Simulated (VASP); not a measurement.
# A VASP study of MnO (Manganosite) (PBE + D3(BJ) + U): structure first, properties next, part 7 of 9

Aim: relax MnO (Manganosite), then compute properties on the relaxed cell. The start is a cell from a database of measured crystal structures.

VASP 6.6.1, plane waves and PAW; the level of theory is named at each step.

Still holding for the runs below: The magnetic order is the lowest of the few collinear ones that converged above; longer or canted patterns were not tried. The cell is doubled for it, so bands and modes from the zone boundary of the chemical cell fold onto Γ and the labels are those of the larger cell.

So far, gap on the k-mesh (eV): step 2 (magnetic order: ferromagnetic) 0.0660; step 3 (magnetic order: antiferromagnetic, q = (0, 0, 1/2)) 1.62; step 6 (full relaxation (PBE + D3(BJ) + U)) 1.60; step 7 (density, ELF and potential (PBE + D3(BJ) + U)) 1.60. The relaxed cell has a = 3.176, c = 7.593 Å (conventional setting).

## 9. Total and projected DOS (PBE + D3(BJ) + U)

Level of this step: PBE with D3(BJ), DFT+U (Mn d 3 eV), spin-polarised from an antiferromagnetic start; plane waves and PAW (Mn_pv, O) (VASP).

Here the states are counted by energy and projected on the atoms. The mesh is finer than in the run before.

INCAR reads:

```
SYSTEM = MnO
PREC = Accurate
ENCUT = 520
EDIFF = 1E-06
NELM = 100
ISMEAR = -5
SIGMA = 0.05
LREAL = .FALSE.
ALGO = Normal
GGA = PE
IVDW = 12
NBANDS = 35
ISPIN = 2
MAGMOM = 4.528 -4.528 0 0
LDAU = .TRUE.
LDAUTYPE = 2
LDAUL = 2 -1
LDAUU = 3 0
LDAUJ = 0 0
LDAUPRINT = 1
LASPH = .TRUE.
LMAXMIX = 4
LORBIT = 11
LWAVE = .FALSE.
LCHARG = .FALSE.
KPAR = 4
NEDOS = 2001
```

POSCAR reads:

```
MnO
1.0
    0.0000000000      2.2458326398      2.2458326398
    2.2458326398      0.0000000000      2.2458326398
    4.4195951179      4.4195951179      0.0720701617
Mn O
2 2
Direct
    0.0000000000      0.0000000000      0.0000000000
    0.0000000000      0.0000000000      0.5000000000
    0.5000000000      0.5000000000      0.2500000000
    0.5000000000      0.5000000000      0.7500000000
```

KPOINTS reads:

```
Automatic mesh
0
Gamma
13 13 13
0 0 0
```

Potentials, in the order of the species: Mn_pv and O (PBE family, release 64).

Command:

```
$ mpirun -np 4 vasp_std
```

The log of the run:

```text
[... set-up lines as in an earlier step ...]
 entering main loop
       N       E                     dE             d eps       ncg     rms          rms(c)
DAV:   1     0.444156904446E+03    0.44416E+03   -0.20293E+04 33068   0.133E+03
DAV:   2     0.687913605891E+00   -0.44347E+03   -0.41234E+03 33434   0.405E+02
DAV:   3    -0.335129180011E+02   -0.34201E+02   -0.33526E+02 35351   0.123E+02
DAV:   4    -0.340057848405E+02   -0.49287E+00   -0.49182E+00 34623   0.150E+01
DAV:   5    -0.340105844549E+02   -0.47996E-02   -0.47996E-02 34524   0.153E+00    0.196E+01
DAV:   6    -0.309234110754E+02    0.30872E+01   -0.13139E+01 38131   0.376E+01    0.185E+01
DAV:   7    -0.314846533796E+02   -0.56124E+00   -0.20831E+00 33819   0.163E+01    0.110E+01
DAV:   8    -0.314679194029E+02    0.16734E-01   -0.43213E-01 34215   0.415E+00    0.736E+00
DAV:   9    -0.314965542172E+02   -0.28635E-01   -0.52856E-02 33351   0.201E+00    0.843E-01
DAV:  10    -0.314957186599E+02    0.83556E-03   -0.83128E-03 34144   0.685E-01    0.186E-01
DAV:  11    -0.314958523131E+02   -0.13365E-03   -0.10817E-03 34103   0.237E-01    0.976E-02
DAV:  12    -0.314958823628E+02   -0.30050E-04   -0.33216E-05 34764   0.599E-02    0.384E-02
DAV:  13    -0.314958857363E+02   -0.33735E-05   -0.16992E-05 34145   0.358E-02    0.238E-02
DAV:  14    -0.314959005592E+02   -0.14823E-04   -0.27739E-06 30210   0.159E-02    0.393E-03
DAV:  15    -0.314959008367E+02   -0.27752E-06   -0.89497E-07 26658   0.612E-03
   1 F= -.32721243E+02 E0= -.32721243E+02  d E =0.000000E+00  mag=    -0.0000
```

Wall time 3.4 min (4 MPI ranks of Intel Xeon Platinum 8375C at 2.90GHz (Ice Lake), shared host); peak memory 2.3 GiB.

OUTCAR, selected parts (step 9):

```text
   k-points           NKPTS =    231   k-points in BZ     NKDIM =    231   number of bands    NBANDS=     35

   NELECT =      38.0000    total number of electrons

atom =   1  type =  1  l = 2

 onsite density matrix

spin component  1

spin component  2

  0.0228  0.0002  0.0022  0.0002  0.0000
  0.0002  0.0228  0.0011 -0.0002 -0.0019
  0.0022  0.0011  0.0870  0.0011 -0.0000
  0.0002 -0.0002  0.0011  0.0228  0.0019
  0.0000 -0.0019 -0.0000  0.0019  0.0870

 occupancies and eigenvectors

  o =  0.0223  v =  0.0000  0.0000  0.0000  0.0000  0.0000 -0.5774  0.5774 -0.0000  0.5774  0.0000      0.0000  0.0000  0.0000  0.0000  0.0000  0.0000  0.0000  0.0000  0.0000  0.0000
  o =  0.0229  v =  0.0000  0.0000  0.0000  0.0000  0.0000  0.3131  0.8090 -0.0158 -0.4959  0.0379      0.0000  0.0000  0.0000  0.0000  0.0000  0.0000  0.0000  0.0000  0.0000  0.0000
  o =  0.0229  v =  0.0000  0.0000  0.0000  0.0000  0.0000 -0.7533 -0.1055  0.0379 -0.6478  0.0158      0.0000  0.0000  0.0000  0.0000  0.0000  0.0000  0.0000  0.0000  0.0000  0.0000
  o =  0.0872  v =  0.0000  0.0000  0.0000  0.0000  0.0000 -0.0010  0.0286 -0.0285 -0.0295 -0.9987      0.0000  0.0000  0.0000  0.0000  0.0000  0.0000  0.0000  0.0000  0.0000  0.0000
  o =  0.0872  v =  0.0000  0.0000  0.0000  0.0000  0.0000  0.0335  0.0176  0.9987  0.0159 -0.0285      0.0000  0.0000  0.0000  0.0000  0.0000  0.0000  0.0000  0.0000  0.0000  0.0000
  o =  0.9318  v =  0.5774 -0.5774 -0.0000 -0.5774 -0.0000  0.0000  0.0000  0.0000  0.0000  0.0000      0.0000  0.0000  0.0000  0.0000  0.0000  0.0000  0.0000  0.0000  0.0000  0.0000
  o =  0.9323  v =  0.7198  0.0262  0.0073  0.6936  0.0039  0.0000  0.0000  0.0000  0.0000  0.0000      0.0000  0.0000  0.0000  0.0000  0.0000  0.0000  0.0000  0.0000  0.0000  0.0000
  o =  0.9323  v = -0.3853 -0.8160 -0.0039  0.4307  0.0073  0.0000  0.0000  0.0000  0.0000  0.0000      0.0000  0.0000  0.0000  0.0000  0.0000  0.0000  0.0000  0.0000  0.0000  0.0000
  o =  0.9715  v =  0.0066  0.0042 -0.9883  0.0024  0.1524  0.0000  0.0000  0.0000  0.0000  0.0000      0.0000  0.0000  0.0000  0.0000  0.0000  0.0000  0.0000  0.0000  0.0000  0.0000
  o =  0.9715  v = -0.0010  0.0052  0.1524 -0.0063  0.9883  0.0000  0.0000  0.0000  0.0000  0.0000      0.0000  0.0000  0.0000  0.0000  0.0000  0.0000  0.0000  0.0000  0.0000  0.0000

atom =   2  type =  1  l = 2

 onsite density matrix

spin component  1

spin component  2

 occupancies and eigenvectors

  o =  0.0223  v = -0.5774  0.5774 -0.0000  0.5774 -0.0000  0.0000  0.0000  0.0000  0.0000  0.0000      0.0000  0.0000  0.0000  0.0000  0.0000  0.0000  0.0000  0.0000  0.0000  0.0000
  o =  0.0229  v = -0.1417  0.6249  0.0071 -0.7666  0.0405  0.0000  0.0000  0.0000  0.0000  0.0000      0.0000  0.0000  0.0000  0.0000  0.0000  0.0000  0.0000  0.0000  0.0000  0.0000
  o =  0.0229  v = -0.8034 -0.5244  0.0405 -0.2790 -0.0071  0.0000  0.0000  0.0000  0.0000  0.0000      0.0000  0.0000  0.0000  0.0000  0.0000  0.0000  0.0000  0.0000  0.0000  0.0000
  o =  0.0872  v =  0.0332  0.0122  0.9878  0.0209  0.1499  0.0000  0.0000  0.0000  0.0000  0.0000      0.0000  0.0000  0.0000  0.0000  0.0000  0.0000  0.0000  0.0000  0.0000  0.0000
  o =  0.0872  v = -0.0050 -0.0312 -0.1499  0.0262  0.9878  0.0000  0.0000  0.0000  0.0000  0.0000      0.0000  0.0000  0.0000  0.0000  0.0000  0.0000  0.0000  0.0000  0.0000  0.0000
  o =  0.9318  v =  0.0000  0.0000  0.0000  0.0000  0.0000  0.5774 -0.5774  0.0000 -0.5774 -0.0000      0.0000  0.0000  0.0000  0.0000  0.0000  0.0000  0.0000  0.0000  0.0000  0.0000
  o =  0.9323  v =  0.0000  0.0000  0.0000  0.0000  0.0000  0.7778  0.1737  0.0078  0.6040  0.0025      0.0000  0.0000  0.0000  0.0000  0.0000  0.0000  0.0000  0.0000  0.0000  0.0000
  o =  0.9323  v =  0.0000  0.0000  0.0000  0.0000  0.0000 -0.2484 -0.7978 -0.0025  0.5494  0.0078      0.0000  0.0000  0.0000  0.0000  0.0000  0.0000  0.0000  0.0000  0.0000  0.0000
  o =  0.9715  v =  0.0000  0.0000  0.0000  0.0000  0.0000 -0.0011 -0.0063  0.1688  0.0052 -0.9856      0.0000  0.0000  0.0000  0.0000  0.0000  0.0000  0.0000  0.0000  0.0000  0.0000
  o =  0.9715  v =  0.0000  0.0000  0.0000  0.0000  0.0000  0.0066  0.0023 -0.9856  0.0043 -0.1688      0.0000  0.0000  0.0000  0.0000  0.0000  0.0000  0.0000  0.0000  0.0000  0.0000

 E-fermi :   6.0597

 spin component 1
 k-point     1 :       0.0000    0.0000    0.0000
  band No.  band energies     occupation
    ...
     15       4.0991      1.00000
     16       4.0992      1.00000
     17       4.2421      1.00000
     18       5.4353      1.00000
     19       5.4353      1.00000
     20       7.6305      0.00000
     21      10.2431      0.00000
     22      10.2620      0.00000
     23      10.2620      0.00000
     24      11.3628      0.00000
    ...

 k-point     2 :       0.0769    0.0000    0.0000
  band No.  band energies     occupation
    ...
     15       3.9541      1.00000
     16       4.0968      1.00000
     17       4.1715      1.00000
     18       5.5322      1.00000
     19       5.5322      1.00000
     20       8.0375      0.00000
     21      10.1060      0.00000
     22      10.2719      0.00000
     23      10.3095      0.00000
     24      11.1154      0.00000
    ...

 Edisp (eV)   -1.22534

  Total       0.01240     0.01240     0.01240    -0.00557     0.00557     0.00557
  in kB       0.44937     0.44937     0.44937    -0.20188     0.20188     0.20188
  external pressure =        0.45 kB  Pullay stress =        0.00 kB

 POSITION                                       TOTAL-FORCE (eV/Angst)
 -----------------------------------------------------------------------------------
      0.00000      0.00000      0.00000        -0.000000     -0.000000      0.000000
      2.20980      2.20980      0.03604        -0.000000     -0.000000      0.000000
      2.22782      2.22782      2.26385         0.000000      0.000000     -0.000000
      4.43761      4.43761      2.29989        -0.000000     -0.000000      0.000000
 -----------------------------------------------------------------------------------
    total drift:                                0.000000      0.000000     -0.000000

  FREE ENERGIE OF THE ION-ELECTRON SYSTEM (eV)
  ---------------------------------------------------
  free  energy   TOTEN  =       -32.7212427031 eV

  energy  without entropy=      -32.7212427031  energy(sigma->0) =      -32.72124270

[... 10 parts as in an earlier step ...]

[... 8 further parts left out ...]
```

This step gave:

```yaml
irreducible_k_points: 231
fermi_energy: 6.060 eV
pressure: 0.04494 GPa
valence_top_at_k: 0, 0, 0.4615
gap_on_the_k_mesh: 1.588 eV
```

The density of states has structure finer than the step of the table below, so its rows give means over 1 eV, whole bins alone (the curve runs from -12.0 to 9.09 eV). Peaks (eV: height): total -4.4: 8.49, -1.8: 9.10, -0.3: 11.2, 5.4: 8.42; Mn d -2.4: 4.25, -1.8: 6.39, -0.3: 6.16, 5.4: 6.94; O p -5.1: 1.64, -4.4: 2.93, -1.8: 1.7, -0.3: 3.57; Mn p -5.1: 0.215, -4.7: 0.171, 5.2: 0.151, 8.2: 0.118; Mn s -5.6: 0.305, -1.8: 0.108, 4.0: 0.103, 7.5: 0.325.

States under -12.0 eV and over 9.1 eV are left out; both spin channels agree and are summed. The density of states by energy, zero at the valence-band top; means over each step; values in states/eV/cell:

| energy (eV) | total | Mn d | O p | Mn p | Mn s | O s |
| --- | --- | --- | --- | --- | --- | --- |
| -7 | 0 | 0 | 0 | 0 | 0 | 0 |
| -6 | 1.48 | 0.267 | 0.523 | 0.0204 | 0.124 | 0.00562 |
| -5 | 3.82 | 0.968 | 1.41 | 0.123 | 0.113 | 0.0153 |
| -4 | 4.35 | 1.50 | 1.64 | 0.0908 | 0.0372 | 0.0142 |
| -3 | 2.83 | 1.04 | 1.09 | 0.0586 | 0.0171 | 0.00598 |
| -2 | 5.39 | 3.79 | 0.989 | 0.0396 | 0.0428 | 0.00850 |
| -1 | 1.52 | 0.876 | 0.403 | 0.0164 | 0.0200 | 0.0252 |
| 0 | 2.64 | 1.43 | 0.860 | 0.0259 | 0.00588 | 0.0260 |
| 1 | 0 | 0 | 0 | 0 | 0 | 0 |
| 2 | 0.0348 | 3.8e-4 | 0.00362 | 4.7e-4 | 0.00913 | 0.00644 |
| 3 | 0.624 | 0.342 | 0.0488 | 0.00859 | 0.0374 | 0.0269 |
| 4 | 3.64 | 2.62 | 0.211 | 0.0336 | 0.0819 | 0.0615 |
| 5 | 5.87 | 4.70 | 0.359 | 0.0845 | 0.0738 | 0.0928 |
| 6 | 1.09 | 0.511 | 0.178 | 0.0715 | 0.0465 | 0.0416 |
| 7 | 1.12 | 0.228 | 0.233 | 0.104 | 0.136 | 0.0449 |
| 8 | 1.13 | 0.126 | 0.193 | 0.112 | 0.242 | 0.0351 |

The gap on this mesh is 1.59 eV. In the top eV of the valence band the largest shares in the PAW spheres are Mn d 56 % and O p 30 %; in the lowest eV of the conduction band, Mn s 26 %, O s 18 % and O p 11 %. The rest lies in smaller channels or between the spheres.

[end of part 7 of 9]

[Lines on the potential files, build, host, timing and source positions are cut from VASP's logs without a mark.]

[Logs are printed without paths, hosts, clocks, repeated set-up lines and the standing remarks that a program may print on its own settings, such as how far it seeks lower states.]

[Hosts, paths, dates, database ids (printed as entryN), source tags and the programs' standing remarks are cut or masked in the printed files.]

[A measured line is paired with the nearest computed mode of its activity, which favours agreement.]

[In band tables of VASP the shares of atoms and orbitals are scaled to a sum of 1 inside the atoms' spheres.]
